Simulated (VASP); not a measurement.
# ZnPd3 (I4/mmm) in VASP: single point with LDA

Aim: the single point of ZnPd3 with LDA.

Program: VASP 6.6.1. These are calculated values, not measurements. Logs are shortened: lines on timing, memory, paths and dates and some standing lists are left out, and cuts for length are marked.

## Step 1: The cell of the first run

The structure is tetragonal, space group I4/mmm (No. 139). Conventional cell: a = 3.897 Å, b = 3.897 Å, c = 8.087 Å, α = 90.00°, β = 90.00°, γ = 90.00°. Zn (site symmetry 4/mmm) has 12 Pd at 2.76 to 2.81 Å within 3.6 Å. Pd (site symmetry -4m2) has 8 Pd at 2.76 to 2.81 Å and 4 Zn at 2.81 Å within 3.6 Å. Within 3.6 Å of Pd (site symmetry 4/mmm) lie 4 Zn at 2.76 Å and 8 Pd at 2.81 Å.

## Step 2: Single point, LDA (strained)

INCAR

```
SYSTEM = ZnPd3
PREC = Accurate ; ENCUT = 520
EDIFF = 1E-6 ; ISMEAR = 0
SIGMA = 0.1 ; LREAL = .False.
LASPH = .True. ; NELM = 60
ALGO = Fast ; ISIF = 2
LWAVE = .False. ; LCHARG = .True.
GGA = CA ; LELF = .True.
LVHAR = .True. ; NBANDS = 29
```

KPOINTS

```
Automatic mesh
0
Gamma
  16 16 16
  0 0 0
```

POSCAR

```
ZnPd3
1.0
   -1.9486279053      1.9486279053      4.0437115027
    1.9486279053     -1.9486279053      4.0437115027
    1.9486279053      1.9486279053     -4.0437115027
Zn Pd
1 3
Direct
    0.0000000000      0.0000000000      0.0000000000
    0.7500000000      0.2500000000      0.5000000000
    0.2500000000      0.7500000000      0.5000000000
    0.5000000000      0.5000000000      0.0000000000
```

Potentials or basis: VASP PAW LDA potentials, release 64 (Zn, Pd).

Command:

```sh
cat potpaw_LDA.64/Zn/POTCAR potpaw_LDA.64/Pd/POTCAR > POTCAR
mpirun -np 1 vasp_std > vasp.out
```

OUTCAR:

```text
SYSTEM = ZnPd3
   PREC = Accurate
   ENCUT = 520
   EDIFF = 1E-6
   ISMEAR = 0
   LREAL = .False.
   LASPH = .True.
   NELM = 60
   ISIF = 2
   GGA = CA

 ion  position               nearest neighbor table
   1  0.000  0.000  0.000-   4 2.76   4 2.76   4 2.76   4 2.76   3 2.81   2 2.81   3 2.81   3 2.81
                             2 2.81   2 2.81   3 2.81   2 2.81
   2  0.750  0.250  0.500-   3 2.76   3 2.76   3 2.76   3 2.76   4 2.81   1 2.81   4 2.81   1 2.81
                             4 2.81   4 2.81   1 2.81   1 2.81
   3  0.250  0.750  0.500-   2 2.76   2 2.76   2 2.76   2 2.76   4 2.81   1 2.81   4 2.81   4 2.81
                             1 2.81   1 2.81   4 2.81   1 2.81
   4  0.500  0.500  0.000-   1 2.76   1 2.76   1 2.76   1 2.76   3 2.81   2 2.81   3 2.81   2 2.81
                             3 2.81   3 2.81   2 2.81   2 2.81

  LATTYP: Found a body centered tetragonal cell.
 ALAT       =     3.8972558106
 C/A-ratio  =     2.0751583674

  Lattice vectors:

 A1 = (  -1.9486279053,   1.9486279053,   4.0437115027)
 A2 = (   1.9486279053,  -1.9486279053,   4.0437115027)
 A3 = (   1.9486279053,   1.9486279053,  -4.0437115027)

Analysis of symmetry for initial positions (statically):
=====================================================================
 Subroutine PRICEL returns:
 Original cell was already a primitive cell.

 Routine SETGRP: Setting up the symmetry group for a
 body centered tetragonal supercell.

 Subroutine GETGRP returns: Found 16 space group operations
 (whereof 16 operations were pure point group operations)
 out of a pool of 16 trial point group operations.

The static configuration has the point symmetry D_4h.

Analysis of symmetry for dynamics (positions and initial velocities):
=====================================================================
 Subroutine PRICEL returns:
 Original cell was already a primitive cell.

 Routine SETGRP: Setting up the symmetry group for a
 body centered tetragonal supercell.

 Subroutine GETGRP returns: Found 16 space group operations
 (whereof 16 operations were pure point group operations)
 out of a pool of 16 trial point group operations.

The dynamic configuration has the point symmetry D_4h.

 Subroutine INISYM returns: Found 16 space group operations
 (whereof 16 operations are pure point group operations),
 and found     1 'primitive' translations

----------------------------------------------------------------------------------------

                                     Primitive cell

  volume of cell :      61.4183

[... 95 lines left out ...]
   NSW    =      0    number of steps for IOM
   IBRION =     -1    ionic relax: 0-MD 1-quasi-New 2-CG
   NFREE  =      0    steps in history (QN), initial steepest desc. (CG)
   ISIF   =      2    stress and relaxation
   ISYM   =      2    0-nonsym 1-usesym 2-fastsym
   POTIM  = 0.5000    time-step for ionic-motion
   TEBEG  =    0.0;   TEEND  =   0.0 temperature during run
   PSTRESS=    0.0 pullay stress
   NELECT =      42.0000    total number of electrons
   NUPDOWN=      -1.0000    fix difference up-down
   EMIN   =  10.00;   EMAX   =-10.00  energy-range for DOS
   EFERMI =   0.00;   METHOD = LEGACY
   ISMEAR =     0;   SIGMA  =   0.10  broadening in eV -4-tet -1-fermi 0-gaus
   EFERMI_NEDOS =   21; number of points for ismear=-14 and -15
   IALGO  =     68    algorithm
   IMIX   =      4    mixing-type and parameters
     AMIX     =   0.40;   BMIX     =  1.00
     AMIX_MAG =   1.60;   BMIX_MAG =  1.00
  volume/ion in A,a.u.               =      15.35       103.62
  Fermi-wavevector in a.u.,A,eV,Ry     =   1.442310  2.725571 28.303628  2.080258
  Thomas-Fermi vector in A             =   2.560844
   LORBIT       =      0    0 simple, 1 ext, 2 COOP (PROOUT), +10 PAW based schemes
   GGA     = CA    functional components
   LHFCALC =     F    Hartree Fock is set to
   AEXX    =    0.0000 exact exchange contribution
   IVDW    =     0    specifies the selected vdW correction
   LEPSILON=     F    determine dielectric tensor
   LRPA    =     F    only Hartree local field effects (RPA)
 non-spin polarized calculation
 RMM-DIIS sequential band-by-band and
 Gauss-broadening in eV      SIGMA  =   0.10
  energy-cutoff  :      520.00
  volume of cell :       61.42
 maximum number of plane-waves:      1675
   NGX = 19   NGY = 19   NGZ = 19

 number of electron      41.9999997 magnetization

 Free energy of the ion-electron system (eV)
  ---------------------------------------------------
  ext. energy  EPLUGINS =         0.00000000
  ---------------------------------------------------
  free energy    TOTEN  =       -22.32043786 eV

  energy without entropy =      -22.30572997  energy(sigma->0) =      -22.31308392

 E-fermi :   7.2482     XC(G=0): -12.9051

 val. band max:        7.2451198465   @ k =  -0.4375   0.4375   0.1875
 cond. band min:       7.2488815667   @ k =  -0.3125   0.4375   0.3125
 fundamental gap:      0.0037617202
 Fermi energy:         7.2481684263

 k-point     1 :       0.0000    0.0000    0.0000
  band No.  band energies     occupation
      1      -0.5588      2.00000
      2       0.4416      2.00000
      3       0.4485      2.00000
      4       0.4883      2.00000
      5       0.6191      2.00000
      6       0.6191      2.00000
[... 757 lines left out ...]
     28      15.6365      0.00000
     29      16.8766      0.00000

 [... further k-points ...]

------------------------ aborting loop because EDIFF is reached ----------------------------------------

  FORCE on cell =-STRESS in cart. coord.  units (eV):
  Direction    XX          YY          ZZ          XY          YZ          ZX
  --------------------------------------------------------------------------------------
  -------------------------------------------------------------------------------------
  Total       -5.6336011     -5.6336011     -6.7554734      0.0000000     -0.0000000      0.0000000
  in kB     -146.9598437   -146.9598437   -176.2253498      0.0000000     -0.0000000      0.0000000
  external PRESSURE =    -156.7150124 kB  Pullay stress =       0.0000000 kB

 VOLUME and BASIS-vectors are now :
 -----------------------------------------------------------------------------
  energy-cutoff  :      520.00
  volume of cell :       61.42
      direct lattice vectors                 reciprocal lattice vectors
    -1.948627905  1.948627905  4.043711503     0.000000000  0.256590804  0.123648781
     1.948627905 -1.948627905  4.043711503     0.256590804  0.000000000  0.123648781
     1.948627905  1.948627905 -4.043711503     0.256590804  0.256590804  0.000000000

 POSITION                                       TOTAL-FORCE (eV/Angst)
 -----------------------------------------------------------------------------------
      0.00000      0.00000      0.00000         0.000000      0.000000     -0.000000
      0.00000      1.94863      2.02186         0.000000     -0.000000     -0.000000
      1.94863      0.00000      2.02186        -0.000000     -0.000000      0.000000
      0.00000      0.00000      4.04371         0.000000      0.000000     -0.000000
 -----------------------------------------------------------------------------------
    total drift:                               -0.000000      0.000000      0.000000

  FREE ENERGIE OF THE ION-ELECTRON SYSTEM (eV)
  ---------------------------------------------------
  free  energy   TOTEN  =       -22.3204378626 eV

  energy  without entropy=      -22.3057299697  energy(sigma->0) =      -22.31308392
```

stdout:

```text
POSCAR found type information on POSCAR ZnPd
 POSCAR found :  2 types and       4 ions
 scaLAPACK will be used
 LDA part: xc-table for (Slater(with rela. corr.)+CA(PZ))
 , standard interpolation
 POSCAR, INCAR and KPOINTS ok, starting setup
 FFT: planning ... GRIDC
 FFT: planning ... GRID_SOFT
 FFT: planning ... GRID
 WAVECAR not read
 entering main loop
```

It took 14 min on 1 thread of Intel Xeon (Emerald Rapids), shared host; peak memory 0.61 GiB.

Results:

```yaml
Free_energy: -22.3204 eV
Pressure: -15.7 GPa
Band_gap_on_the_k_mesh: zero (bands 21 and 22 overlap by 0.69 eV)
```

Caveat: the cell differs from its parent crystal (strained); the cell stands under tension.
